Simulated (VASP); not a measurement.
# CdAu (P-6m2) in VASP: single point with PBEsol

Aim: the single point of CdAu with PBEsol.

All numbers are computed with VASP 6.6.1; they aren't measurements. Logs are shortened: lines on timing, memory, paths and dates and some standing lists are left out, and cuts for length are marked.

### Step 1. The cell of the first run

The structure is hexagonal, space group P-6m2 (No. 187). The conventional cell has a = 3.090 Å, b = 3.090 Å, c = 4.601 Å, α = 90.00°, β = 90.00°, γ = 120.00°. Cd (site symmetry -6m2) has 6 Au at 2.91 Å and 6 Cd at 3.09 Å within 3.8 Å. Au (site symmetry -6m2) has 6 Cd at 2.91 Å and 6 Au at 3.09 Å within 3.8 Å.

### Step 2. Single point, PBEsol

INCAR

```
SYSTEM = CdAu
PREC = Accurate ; ENCUT = 630
EDIFF = 1E-6 ; ISMEAR = 0
SIGMA = 0.1 ; LREAL = .False.
LASPH = .True. ; NELM = 120
ALGO = Normal ; ISIF = 2
LWAVE = .False. ; LCHARG = .False.
GGA = PS ; NBANDS = 26
GGA_COMPAT = .False.
```

KPOINTS

```
Automatic mesh
0
Gamma
  6 6 4
  0 0 0
```

POSCAR

```
CdAu
1.0
    3.0903320757      0.0000000000      0.0000000000
   -1.5451660378      2.6763060837      0.0000000000
    0.0000000000      0.0000000000      4.6012820500
Cd Au
1 1
Direct
    0.0000000000      0.0000000000      0.0000000000
    0.3333333300      0.6666666700      0.5000000000
```

Potentials or basis: VASP PAW PBE potentials, release 64 (Cd_sv_GW, Au_sv_GW).

Started as:

```
cat potpaw_PBE.64/Cd_sv_GW/POTCAR potpaw_PBE.64/Au_sv_GW/POTCAR > POTCAR
mpirun -np 1 vasp_std > vasp.out
```

OUTCAR:

```text
SYSTEM = CdAu
   PREC = Accurate
   ENCUT = 630
   EDIFF = 1E-6
   ISMEAR = 0
   LREAL = .False.
   LASPH = .True.
   NELM = 120
   ISIF = 2
   GGA = PS

 ion  position               nearest neighbor table
   1  0.000  0.000  0.000-   2 2.91   2 2.91   2 2.91   2 2.91   2 2.91   2 2.91
   2  0.333  0.667  0.500-   1 2.91   1 2.91   1 2.91   1 2.91   1 2.91   1 2.91

  LATTYP: Found a hexagonal cell.
 ALAT       =     3.0903320757
 C/A-ratio  =     1.4889280302

  Lattice vectors:

 A1 = (   3.0903320757,   0.0000000000,   0.0000000000)
 A2 = (  -1.5451660378,   2.6763060837,   0.0000000000)
 A3 = (   0.0000000000,   0.0000000000,   4.6012820500)

Analysis of symmetry for initial positions (statically):
=====================================================================
 Subroutine PRICEL returns:
 Original cell was already a primitive cell.

 Routine SETGRP: Setting up the symmetry group for a
 hexagonal supercell.

 Subroutine GETGRP returns: Found 12 space group operations
 (whereof 12 operations were pure point group operations)
 out of a pool of 24 trial point group operations.

The static configuration has the point symmetry D_3h.

Analysis of symmetry for dynamics (positions and initial velocities):
=====================================================================
 Subroutine PRICEL returns:
 Original cell was already a primitive cell.

 Routine SETGRP: Setting up the symmetry group for a
 hexagonal supercell.

 Subroutine GETGRP returns: Found 12 space group operations
 (whereof 12 operations were pure point group operations)
 out of a pool of 24 trial point group operations.

The dynamic configuration has the point symmetry D_3h.

 Subroutine INISYM returns: Found 12 space group operations
 (whereof 12 operations are pure point group operations),
 and found     1 'primitive' translations

----------------------------------------------------------------------------------------

                                     Primitive cell

  volume of cell :      38.0557

  direct lattice vectors                    reciprocal lattice vectors
     3.090332076  0.000000000  0.000000000     0.323589820  0.186824670  0.000000000
    -1.545166038  2.676306084  0.000000000     0.000000000  0.373649339  0.000000000
     0.000000000  0.000000000  4.601282050     0.000000000  0.000000000  0.217330733

  length of vectors
     3.090332076  3.090332076  4.601282050     0.373649339  0.373649339  0.217330733

  position of ions in fractional coordinates (direct lattice)
     0.000000000  0.000000000  0.000000000
     0.333333330  0.666666670  0.500000000

  ion indices of the primitive-cell ions
   primitive index   ion index
                 1           1
                 2           2

----------------------------------------------------------------------------------------

 KPOINTS: Automatic mesh

Automatic generation of k-mesh.
 Grid dimensions read from file:
 generate k-points for:    6    6    4

 Generating k-lattice:

  Cartesian coordinates                     Fractional coordinates (reciprocal lattice)
     0.053931637  0.031137445  0.000000000     0.166666667  0.000000000  0.000000000
     0.000000000  0.062274890  0.000000000     0.000000000  0.166666667  0.000000000
     0.000000000  0.000000000  0.054332683     0.000000000  0.000000000  0.250000000

  Length of vectors
     0.062274890  0.062274890  0.054332683

  Shift w.r.t. Gamma in fractional coordinates (k-lattice)
     0.000000000  0.000000000  0.000000000

 Subroutine IBZKPT returns following result:
 ===========================================

 Found     21 irreducible k-points:

 Following reciprocal coordinates:
            Coordinates               Weight
  0.000000  0.000000  0.000000      1.000000
  0.166667  0.000000  0.000000      6.000000
  0.333333  0.000000  0.000000      6.000000
  0.500000  0.000000  0.000000      3.000000
  0.166667  0.166667  0.000000      6.000000
  0.333333  0.166667  0.000000     12.000000
[... 13 lines left out ...]
  0.333333  0.166667  0.500000     12.000000
  0.333333  0.333333  0.500000      2.000000
   k-points           NKPTS =     21   k-points in BZ     NKDIM =     21   number of bands    NBANDS=     26
   number of dos      NEDOS =    301   number of ions     NIONS =      2
   total plane-waves  NPLWV =  31360
   dimension x,y,z NGX =    28 NGY =   28 NGZ =   40
   dimension x,y,z NGXF=    56 NGYF=   56 NGZF=   80
   ions per type =               1   1
   NGX,Y,Z   is equivalent  to a cutoff of  15.06, 15.06, 14.45 a.u.
   NGXF,Y,Z  is equivalent  to a cutoff of  30.13, 30.13, 28.90 a.u.
 SYSTEM =  CdAu
   PREC   = accura    normal or accurate (medium, high low for compatibility)
   ISTART =      0    job   : 0-new  1-cont  2-samecut
   ICHARG =      2    charge: 1-file 2-atom 10-const
   ISPIN  =      1    spin polarized calculation?
   LNONCOLLINEAR =      F non collinear calculations
   LSORBIT =      F    spin-orbit coupling
   LASPH  =      T    aspherical Exc in radial PAW
   ENCUT  =  630.0 eV  46.30 Ry    6.80 a.u.   6.32  6.32  9.42*2*pi/ulx,y,z
   NELM   =    120;   NELMIN=  2; NELMDL= -5     # of ELM steps
   EDIFF  = 0.1E-05   stopping-criterion for ELM
   LREAL  =      F    real-space projection
   EDIFFG = 0.1E-04   stopping-criterion for IOM
   NSW    =      0    number of steps for IOM
   IBRION =     -1    ionic relax: 0-MD 1-quasi-New 2-CG
   NFREE  =      0    steps in history (QN), initial steepest desc. (CG)
   ISIF   =      2    stress and relaxation
   ISYM   =      2    0-nonsym 1-usesym 2-fastsym
   POTIM  = 0.5000    time-step for ionic-motion
   TEBEG  =    0.0;   TEEND  =   0.0 temperature during run
   PSTRESS=    0.0 pullay stress
   NELECT =      39.0000    total number of electrons
   NUPDOWN=      -1.0000    fix difference up-down
   EMIN   =  10.00;   EMAX   =-10.00  energy-range for DOS
   EFERMI =   0.00;   METHOD = LEGACY
   ISMEAR =     0;   SIGMA  =   0.10  broadening in eV -4-tet -1-fermi 0-gaus
   EFERMI_NEDOS =   21; number of points for ismear=-14 and -15
   IALGO  =     38    algorithm
   IMIX   =      4    mixing-type and parameters
     AMIX     =   0.40;   BMIX     =  1.00
     AMIX_MAG =   1.60;   BMIX_MAG =  1.00
  volume/ion in A,a.u.               =      19.03       128.41
  Fermi-wavevector in a.u.,A,eV,Ry     =   1.650529  3.119047 37.065607  2.724245
  Thomas-Fermi vector in A             =   2.739463
   LORBIT       =      0    0 simple, 1 ext, 2 COOP (PROOUT), +10 PAW based schemes
   GGA     = PS    functional components
   LHFCALC =     F    Hartree Fock is set to
   AEXX    =    0.0000 exact exchange contribution
   IVDW    =     0    specifies the selected vdW correction
   LEPSILON=     F    determine dielectric tensor
   LRPA    =     F    only Hartree local field effects (RPA)
 non-spin polarized calculation
 Gauss-broadening in eV      SIGMA  =   0.10
  energy-cutoff  :      630.00
  volume of cell :       38.06
 maximum number of plane-waves:      1383
 NGX is ok and might be reduce to    28
   NGX = 13   NGY = 13   NGZ = 19

 number of electron      38.9999999 magnetization

 Free energy of the ion-electron system (eV)
  ---------------------------------------------------
  ext. energy  EPLUGINS =         0.00000000
  ---------------------------------------------------
  free energy    TOTEN  =        -4.87244672 eV

  energy without entropy =       -4.86929942  energy(sigma->0) =       -4.87087307

 E-fermi :   7.1052     XC(G=0): -12.5018

 val. band max:        7.0334175579   @ k =   0.3333   0.0000   0.2500
 cond. band min:       7.3178541268   @ k =   0.3333   0.3333   0.0000
 fundamental gap:      0.2844365690
 Fermi energy:         7.1052068101

 k-point     1 :       0.0000    0.0000    0.0000
  band No.  band energies     occupation
      1     -98.3871      2.00000
      2     -95.3615      2.00000
      3     -56.4387      2.00000
      4     -56.4387      2.00000
      5     -56.3990      2.00000
      6     -49.7366      2.00000
[... 18 lines left out ...]
     25      22.6843      0.00000
     26      23.7711      0.00000

 k-point     2 :       0.1667    0.0000    0.0000
  band No.  band energies     occupation
      1     -98.3865      2.00000
      2     -95.3609      2.00000
      3     -56.4469      2.00000
      4     -56.4409      2.00000
      5     -56.3981      2.00000
      6     -49.7347      2.00000
[... 18 lines left out ...]
     25      22.6517      0.00000
     26      23.5961      0.00000

 k-point     3 :       0.3333    0.0000    0.0000
  band No.  band energies     occupation
      1     -98.3852      2.00000
      2     -95.3598      2.00000
      3     -56.4632      2.00000
      4     -56.4452      2.00000
      5     -56.3961      2.00000
      6     -49.7311      2.00000
[... 18 lines left out ...]
     25      19.0093      0.00000
     26      21.0650      0.00000

 k-point     4 :       0.5000    0.0000    0.0000
  band No.  band energies     occupation
      1     -98.3845      2.00000
      2     -95.3592      2.00000
      3     -56.4714      2.00000
      4     -56.4474      2.00000
      5     -56.3952      2.00000
      6     -49.7292      2.00000
[... 18 lines left out ...]
     25      16.6103      0.00000
     26      20.8155      0.00000
[... 409 lines left out ...]
      1     -98.3855      2.00000
      2     -95.3601      2.00000
      3     -56.4577      2.00000
      4     -56.4456      2.00000
      5     -56.3966      2.00000
      6     -49.7323      2.00000
[... 18 lines left out ...]
     25      19.3255      0.00000
     26      19.6623      0.00000

 k-point    20 :       0.3333    0.1667    0.5000
  band No.  band energies     occupation
      1     -98.3845      2.00000
      2     -95.3592      2.00000
      3     -56.4675      2.00000
      4     -56.4514      2.00000
      5     -56.3953      2.00000
      6     -49.7292      2.00000
[... 18 lines left out ...]
     25      20.6051      0.00000
     26      21.0275      0.00000

 k-point    21 :       0.3333    0.3333    0.5000
  band No.  band energies     occupation
      1     -98.3842      2.00000
      2     -95.3589      2.00000
      3     -56.4621      2.00000
      4     -56.4618      2.00000
      5     -56.3949      2.00000
      6     -49.7281      2.00000
[... 18 lines left out ...]
     25      22.1782      0.00000
     26      22.7725      0.00000

------------------------ aborting loop because EDIFF is reached ----------------------------------------

  FORCE on cell =-STRESS in cart. coord.  units (eV):
  Direction    XX          YY          ZZ          XY          YZ          ZX
  --------------------------------------------------------------------------------------
  -------------------------------------------------------------------------------------
  Total       -1.0844780     -1.0844780     -0.5836054     -0.0000000      0.0000000      0.0000000
  in kB      -45.6574402    -45.6574402    -24.5702777     -0.0000000      0.0000000      0.0000000
  external PRESSURE =     -38.6283861 kB  Pullay stress =       0.0000000 kB

 VOLUME and BASIS-vectors are now :
 -----------------------------------------------------------------------------
  energy-cutoff  :      630.00
  volume of cell :       38.06
      direct lattice vectors                 reciprocal lattice vectors
     3.090332076  0.000000000  0.000000000     0.323589820  0.186824670  0.000000000
    -1.545166038  2.676306084  0.000000000     0.000000000  0.373649339  0.000000000
     0.000000000  0.000000000  4.601282050     0.000000000  0.000000000  0.217330733

 POSITION                                       TOTAL-FORCE (eV/Angst)
 -----------------------------------------------------------------------------------
      0.00000      0.00000      0.00000        -0.000000     -0.000000      0.000000
     -0.00000      1.78420      2.30064         0.000000      0.000000      0.000000
 -----------------------------------------------------------------------------------
    total drift:                                0.000061     -0.000035     -0.000000

  FREE ENERGIE OF THE ION-ELECTRON SYSTEM (eV)
  ---------------------------------------------------
  free  energy   TOTEN  =        -4.8724467245 eV

  energy  without entropy=       -4.8692994173  energy(sigma->0) =       -4.87087307
```

Wall time 52 s (1 thread of AMD EPYC 7R43 (Zen 3), shared host); peak memory 0.17 GiB.

What came out:

```
Free energy            : -4.8724 eV
Pressure               : -3.9 GPa
Band gap on the k mesh : zero (an odd number of electrons rules out a gap without spin polarisation)
```

Caveat: the k points lie up to 0.39 Å⁻¹ apart, too coarse for converged energies and pressures of a metal; the PAW data sets were made with another functional, which shifts forces and pressure a little; spin-orbit coupling is left out, which moves the levels of the heavy elements.

The gap in the log of VASP goes by the Fermi energy; the results here count the filled bands.